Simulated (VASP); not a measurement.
# YbRh (Pm-3m) in VASP: a series of runs

The runs below take YbRh through single point, with LDA.

All numbers are computed with VASP 6.6.1; they aren't measurements. Logs are shortened: lines on timing, memory, paths and dates and some standing lists are left out, and cuts for length are marked.

## 1. The cell of the first run

The structure is cubic, space group Pm-3m (No. 221). The conventional cell has a = 3.213 Å, b = 3.213 Å, c = 3.213 Å, α = 90.00°, β = 90.00°, γ = 90.00°. Yb (site symmetry m-3m) has 8 Rh at 2.78 Å and 6 Yb at 3.21 Å within 3.7 Å. Within 3.7 Å of Rh (site symmetry m-3m) lie 8 Yb at 2.78 Å and 6 Rh at 3.21 Å.

## 2. Single point, LDA

Input file INCAR:

```
PREC = Accurate
ENCUT = 520
EDIFF = 1E-6
ISMEAR = -1
SIGMA = 0.1
LREAL = False
LASPH = True
NELM = 100
ALGO = Normal
ISIF = 2
LWAVE = False
LCHARG = False
GGA = CA
NBANDS = 26
```

Input file KPOINTS:

```
Automatic mesh
0
Gamma
  8 8 8
```

Input file POSCAR:

```
YbRh
1.0
    3.2125979227      0.0000000000      0.0000000000
    0.0000000000      3.2125979227      0.0000000000
    0.0000000000      0.0000000000      3.2125979227
Yb Rh
1 1
Direct
    0.5000000000      0.5000000000      0.5000000000
    0.0000000000      0.0000000000      0.0000000000
```

Potentials or basis: VASP PAW PBE potentials, release 64 (Yb, Rh_pv).

Run with:

```
cat potpaw_PBE.64/Yb/POTCAR potpaw_PBE.64/Rh_pv/POTCAR > POTCAR
mpirun -np 1 vasp_std > vasp.out
```

OUTCAR:

```text
PREC = Accurate
   ENCUT = 520
   EDIFF = 1E-6
   ISMEAR = -1
   LREAL = False
   LASPH = True
   NELM = 100
   ISIF = 2
   GGA = CA

 ion  position               nearest neighbor table
   1  0.500  0.500  0.500-   2 2.78   2 2.78   2 2.78   2 2.78   2 2.78   2 2.78   2 2.78   2 2.78

   2  0.000  0.000  0.000-   1 2.78   1 2.78   1 2.78   1 2.78   1 2.78   1 2.78   1 2.78   1 2.78

  LATTYP: Found a simple cubic cell.
 ALAT       =     3.2125979227

  Lattice vectors:

 A1 = (   3.2125979227,   0.0000000000,   0.0000000000)
 A2 = (   0.0000000000,   3.2125979227,   0.0000000000)
 A3 = (   0.0000000000,   0.0000000000,   3.2125979227)

Analysis of symmetry for initial positions (statically):
=====================================================================
 Subroutine PRICEL returns:
 Original cell was already a primitive cell.

 Routine SETGRP: Setting up the symmetry group for a
 simple cubic supercell.

 Subroutine GETGRP returns: Found 48 space group operations
 (whereof 48 operations were pure point group operations)
 out of a pool of 48 trial point group operations.

The static configuration has the point symmetry O_h .

Analysis of symmetry for dynamics (positions and initial velocities):
=====================================================================
 Subroutine PRICEL returns:
 Original cell was already a primitive cell.

 Routine SETGRP: Setting up the symmetry group for a
 simple cubic supercell.

 Subroutine GETGRP returns: Found 48 space group operations
 (whereof 48 operations were pure point group operations)
 out of a pool of 48 trial point group operations.

The dynamic configuration has the point symmetry O_h .

 Subroutine INISYM returns: Found 48 space group operations
 (whereof 48 operations are pure point group operations),
 and found     1 'primitive' translations

----------------------------------------------------------------------------------------

                                     Primitive cell

  volume of cell :      33.1565

  direct lattice vectors                    reciprocal lattice vectors
     3.212597923  0.000000000  0.000000000     0.311274558  0.000000000  0.000000000
     0.000000000  3.212597923  0.000000000     0.000000000  0.311274558  0.000000000
     0.000000000  0.000000000  3.212597923     0.000000000  0.000000000  0.311274558

  length of vectors
     3.212597923  3.212597923  3.212597923     0.311274558  0.311274558  0.311274558

  position of ions in fractional coordinates (direct lattice)
     0.500000000  0.500000000  0.500000000
     0.000000000  0.000000000  0.000000000

  ion indices of the primitive-cell ions
   primitive index   ion index
                 1           1
                 2           2

----------------------------------------------------------------------------------------

 KPOINTS: Automatic mesh

Automatic generation of k-mesh.
 Grid dimensions read from file:
 generate k-points for:    8    8    8

 Generating k-lattice:

  Cartesian coordinates                     Fractional coordinates (reciprocal lattice)
     0.038909320  0.000000000  0.000000000     0.125000000  0.000000000  0.000000000
     0.000000000  0.038909320  0.000000000     0.000000000  0.125000000  0.000000000
     0.000000000  0.000000000  0.038909320     0.000000000  0.000000000  0.125000000

  Length of vectors
     0.038909320  0.038909320  0.038909320

  Shift w.r.t. Gamma in fractional coordinates (k-lattice)
     0.000000000  0.000000000  0.000000000

 Subroutine IBZKPT returns following result:
 ===========================================

 Found     35 irreducible k-points:

 Following reciprocal coordinates:
            Coordinates               Weight
  0.000000  0.000000  0.000000      1.000000
  0.125000  0.000000  0.000000      6.000000
  0.250000  0.000000  0.000000      6.000000
  0.375000  0.000000  0.000000      6.000000
  0.500000  0.000000  0.000000      3.000000
  0.125000  0.125000  0.000000     12.000000
[... 16 lines left out ...]
  0.375000  0.375000  0.125000     24.000000
  0.500000  0.375000  0.125000     24.000000
 [... further k-points ...]
   k-points           NKPTS =     35   k-points in BZ     NKDIM =     35   number of bands    NBANDS=     26
   number of dos      NEDOS =    301   number of ions     NIONS =      2
   total plane-waves  NPLWV =  13824
   dimension x,y,z NGX =    24 NGY =   24 NGZ =   24
   dimension x,y,z NGXF=    48 NGYF=   48 NGZF=   48
   ions per type =               1   1
   NGX,Y,Z   is equivalent  to a cutoff of  12.42, 12.42, 12.42 a.u.
   NGXF,Y,Z  is equivalent  to a cutoff of  24.84, 24.84, 24.84 a.u.
 SYSTEM =  unknown system
   PREC   = accura    normal or accurate (medium, high low for compatibility)
   ISTART =      0    job   : 0-new  1-cont  2-samecut
   ICHARG =      2    charge: 1-file 2-atom 10-const
   ISPIN  =      1    spin polarized calculation?
   LNONCOLLINEAR =      F non collinear calculations
   LSORBIT =      F    spin-orbit coupling
   LASPH  =      T    aspherical Exc in radial PAW
   ENCUT  =  520.0 eV  38.22 Ry    6.18 a.u.   5.97  5.97  5.97*2*pi/ulx,y,z
   NELM   =    100;   NELMIN=  2; NELMDL= -5     # of ELM steps
   EDIFF  = 0.1E-05   stopping-criterion for ELM
   LREAL  =      F    real-space projection
[... 7 lines left out ...]
   TEBEG  =    0.0;   TEEND  =   0.0 temperature during run
   PSTRESS=    0.0 pullay stress
   NELECT =      39.0000    total number of electrons
   NUPDOWN=      -1.0000    fix difference up-down
   EMIN   =  10.00;   EMAX   =-10.00  energy-range for DOS
   EFERMI =   0.00;   METHOD = LEGACY
   ISMEAR =    -1;   SIGMA  =   0.10  broadening in eV -4-tet -1-fermi 0-gaus
   EFERMI_NEDOS =   21; number of points for ismear=-14 and -15
   IALGO  =     38    algorithm
   IMIX   =      4    mixing-type and parameters
     AMIX     =   0.40;   BMIX     =  1.00
     AMIX_MAG =   1.60;   BMIX_MAG =  1.00
  volume/ion in A,a.u.               =      16.58       111.88
  Fermi-wavevector in a.u.,A,eV,Ry     =   1.728118  3.265669 40.632315  2.986391
  Thomas-Fermi vector in A             =   2.803113
   LORBIT       =      0    0 simple, 1 ext, 2 COOP (PROOUT), +10 PAW based schemes
   GGA     = CA    functional components
   LHFCALC =     F    Hartree Fock is set to
   AEXX    =    0.0000 exact exchange contribution
   IVDW    =     0    specifies the selected vdW correction
   LEPSILON=     F    determine dielectric tensor
   LRPA    =     F    only Hartree local field effects (RPA)
 non-spin polarized calculation
  energy-cutoff  :      520.00
  volume of cell :       33.16
 maximum number of plane-waves:       912
 NGX is ok and might be reduce to    24
   NGX = 11   NGY = 11   NGZ = 11

 number of electron      39.0000024 magnetization

 Free energy of the ion-electron system (eV)
  ---------------------------------------------------
  ext. energy  EPLUGINS =         0.00000000
  ---------------------------------------------------
  free energy    TOTEN  =       -14.08959667 eV

  energy without entropy =      -13.94081022  energy(sigma->0) =      -14.01520344

 E-fermi :   6.5541     XC(G=0): -13.5456

 val. band max:        6.4923219053   @ k =   0.3750   0.0000   0.0000
 cond. band min:       6.5724297069   @ k =   0.5000   0.0000   0.0000
 fundamental gap:      0.0801078015
 Fermi energy:         6.5540856806

 k-point     1 :       0.0000    0.0000    0.0000
  band No.  band energies     occupation
      1     -44.2765      2.00000
      2     -39.1263      2.00000
      3     -39.1263      2.00000
      4     -39.1263      2.00000
      5     -16.4528      2.00000
      6     -16.4528      2.00000
[... 18 lines left out ...]
     25      15.3845      0.00000
     26      16.6424      0.00000

 k-point     2 :       0.1250    0.0000    0.0000
  band No.  band energies     occupation
      1     -44.2724      2.00000
      2     -39.1330      2.00000
      3     -39.1253      2.00000
      4     -39.1253      2.00000
      5     -16.5787      2.00000
      6     -16.4481      2.00000
[... 18 lines left out ...]
     25      15.1942      0.00000
     26      15.7935      0.00000

 k-point     3 :       0.2500    0.0000    0.0000
  band No.  band energies     occupation
      1     -44.2624      2.00000
      2     -39.1489      2.00000
      3     -39.1228      2.00000
      4     -39.1228      2.00000
      5     -16.8699      2.00000
      6     -16.4366      2.00000
[... 18 lines left out ...]
     25      14.7421      0.00000
     26      14.8514      0.00000

 k-point     4 :       0.3750    0.0000    0.0000
  band No.  band energies     occupation
      1     -44.2525      2.00000
      2     -39.1646      2.00000
      3     -39.1204      2.00000
      4     -39.1204      2.00000
      5     -17.1453      2.00000
      6     -16.4252      2.00000
[... 18 lines left out ...]
     25      14.2964      0.00000
     26      15.4991      0.00000

 k-point     5 :       0.5000    0.0000    0.0000
  band No.  band energies     occupation
      1     -44.2485      2.00000
      2     -39.1711      2.00000
      3     -39.1193      2.00000
      4     -39.1193      2.00000
      5     -17.2552      2.00000
      6     -16.4205      2.00000
[... 18 lines left out ...]
     25      14.1124      0.00000
     26      16.3826      0.00000

 k-point     6 :       0.1250    0.1250    0.0000
  band No.  band energies     occupation
      1     -44.2678      2.00000
      2     -39.1351      2.00000
      3     -39.1297      2.00000
      4     -39.1243      2.00000
      5     -16.5898      2.00000
      6     -16.5508      2.00000
[... 427 lines left out ...]
 k-point    21 :       0.3750    0.2500    0.1250
  band No.  band energies     occupation
      1     -44.2231      2.00000
      2     -39.1714      2.00000
      3     -39.1510      2.00000
      4     -39.1268      2.00000
      5     -17.0537      2.00000
      6     -16.7650      2.00000
[... 18 lines left out ...]
     25      13.8239      0.00000
     26      17.2224      0.00000

 k-point    22 :       0.5000    0.2500    0.1250
  band No.  band energies     occupation
      1     -44.2173      2.00000
      2     -39.1792      2.00000
      3     -39.1520      2.00000
      4     -39.1261      2.00000
      5     -17.1523      2.00000
      6     -16.7517      2.00000
[... 18 lines left out ...]
     25      14.1152      0.00000
     26      16.8610      0.00000

 k-point    23 :       0.3750    0.3750    0.1250
  band No.  band energies     occupation
      1     -44.2070      2.00000
      2     -39.1764      2.00000
      3     -39.1718      2.00000
      4     -39.1248      2.00000
      5     -17.0165      2.00000
      6     -16.9883      2.00000
[... 18 lines left out ...]
     25      14.1382      0.00000
     26      17.1866      0.00000

 k-point    24 :       0.5000    0.3750    0.1250
  band No.  band energies     occupation
      1     -44.2003      2.00000
      2     -39.1834      2.00000
      3     -39.1755      2.00000
      4     -39.1239      2.00000
      5     -17.0972      2.00000
      6     -16.9817      2.00000
[... 18 lines left out ...]
     25      14.5353      0.00000
     26      16.8482      0.00000

 [... further k-points ...]

------------------------ aborting loop because EDIFF is reached ----------------------------------------

  FORCE on cell =-STRESS in cart. coord.  units (eV):
  Direction    XX          YY          ZZ          XY          YZ          ZX
  --------------------------------------------------------------------------------------
  -------------------------------------------------------------------------------------
  Total        2.4137149      2.4137149      2.4137149     -0.0000000     -0.0000000     -0.0000000
  in kB      116.6346072    116.6346072    116.6346072     -0.0000000     -0.0000000     -0.0000000
  external PRESSURE =     116.6346072 kB  Pullay stress =       0.0000000 kB

 VOLUME and BASIS-vectors are now :
 -----------------------------------------------------------------------------
  energy-cutoff  :      520.00
  volume of cell :       33.16
      direct lattice vectors                 reciprocal lattice vectors
     3.212597923  0.000000000  0.000000000     0.311274558  0.000000000  0.000000000
     0.000000000  3.212597923  0.000000000     0.000000000  0.311274558  0.000000000
     0.000000000  0.000000000  3.212597923     0.000000000  0.000000000  0.311274558

 POSITION                                       TOTAL-FORCE (eV/Angst)
 -----------------------------------------------------------------------------------
      1.60630      1.60630      1.60630         0.000000      0.000000      0.000000
      0.00000      0.00000      0.00000         0.000000      0.000000      0.000000
 -----------------------------------------------------------------------------------
    total drift:                                0.000000      0.000000     -0.000000

  FREE ENERGIE OF THE ION-ELECTRON SYSTEM (eV)
  ---------------------------------------------------
  free  energy   TOTEN  =       -14.0895966690 eV

  energy  without entropy=      -13.9408102164  energy(sigma->0) =      -14.01520344
```

Wall time 70 s (1 thread of Intel Xeon 8259CL, shared host); peak memory 0.16 GiB.

Results:

```
Free energy            : -14.0896 eV
Pressure               : 11.7 GPa
Band gap on the k mesh : zero (an odd number of electrons rules out a gap without spin polarisation)
```

Caveat: the cell stands under pressure; the PAW data sets were made with another functional, which shifts forces and pressure a little; spin-orbit coupling is left out, which moves the levels of the heavy elements.

## 3. Single point, LDA

This run uses another cell than the first one, of 17.12 Å³/atom.

Input file INCAR:

```
PREC     = Accurate       # precision mode
ENCUT    = 520            # plane-wave cutoff, eV
EDIFF    = 1E-6           # SCF threshold, eV
ISMEAR   = -1             # smearing method
SIGMA    = 0.1            # smearing width, eV
LREAL    = False          # projectors in reciprocal space
LASPH    = True           # aspherical terms in the spheres
NELM     = 80             # most SCF steps
ALGO     = Normal         # electronic algorithm
ISIF     = 2              # what is computed and relaxed
LWAVE    = False          # write WAVECAR
LCHARG   = False          # write CHGCAR
GGA      = CA             # functional
NBANDS   = 26             # bands
```

Input file KPOINTS:

```
regular mesh
0
Gamma
  8 8 8
```

Input file POSCAR:

```
YbRh
1.0
    3.2472504452      0.0000000000      0.0000000000
    0.0000000000      3.2472504452      0.0000000000
    0.0000000000      0.0000000000      3.2472504452
Yb Rh
1 1
Direct
    0.5000000000      0.5000000000      0.5000000000
    0.0000000000      0.0000000000      0.0000000000
```

Potentials or basis: VASP PAW PBE potentials, release 64 (Yb, Rh_pv).

Run with:

```
cat potpaw_PBE.64/Yb/POTCAR potpaw_PBE.64/Rh_pv/POTCAR > POTCAR
mpirun -np 1 vasp_std > vasp.out
```

Run time: 86 s. Hardware: 1 thread of Intel Xeon 8259CL, shared host; peak memory 0.16 GiB.

The run converged. Its results:

```
Free energy            : -14.1456 eV
Pressure               : 5.8 GPa
Band gap on the k mesh : zero (an odd number of electrons rules out a gap without spin polarisation)
```

Levels at points of the mesh, in eV from the Fermi level:
```csv
k point,band 17,band 18,band 19,band 20,band 21,band 22,band 23,band 24
"(0.00, 0.00, 0.00)",-0.50,-0.50,-0.50,-0.49,3.63,3.63,8.65,8.65
"(0.50, 0.00, 0.00)",-0.29,-0.18,-0.18,0.01,1.31,1.37,3.78,3.78
"(0.50, 0.50, 0.00)",-0.42,-0.39,-0.37,0.98,2.87,2.87,4.40,7.77
"(0.50, 0.50, 0.50)",-0.44,-0.36,-0.36,-0.36,-0.31,-0.31,6.92,10.07
```

Caveat: the cell stands under pressure; the PAW data sets were made with another functional, which shifts forces and pressure a little; spin-orbit coupling is left out, which moves the levels of the heavy elements.

(Part 1 of 3 ends here.)

The gap in the log of VASP goes by the Fermi energy; the results here count the filled bands.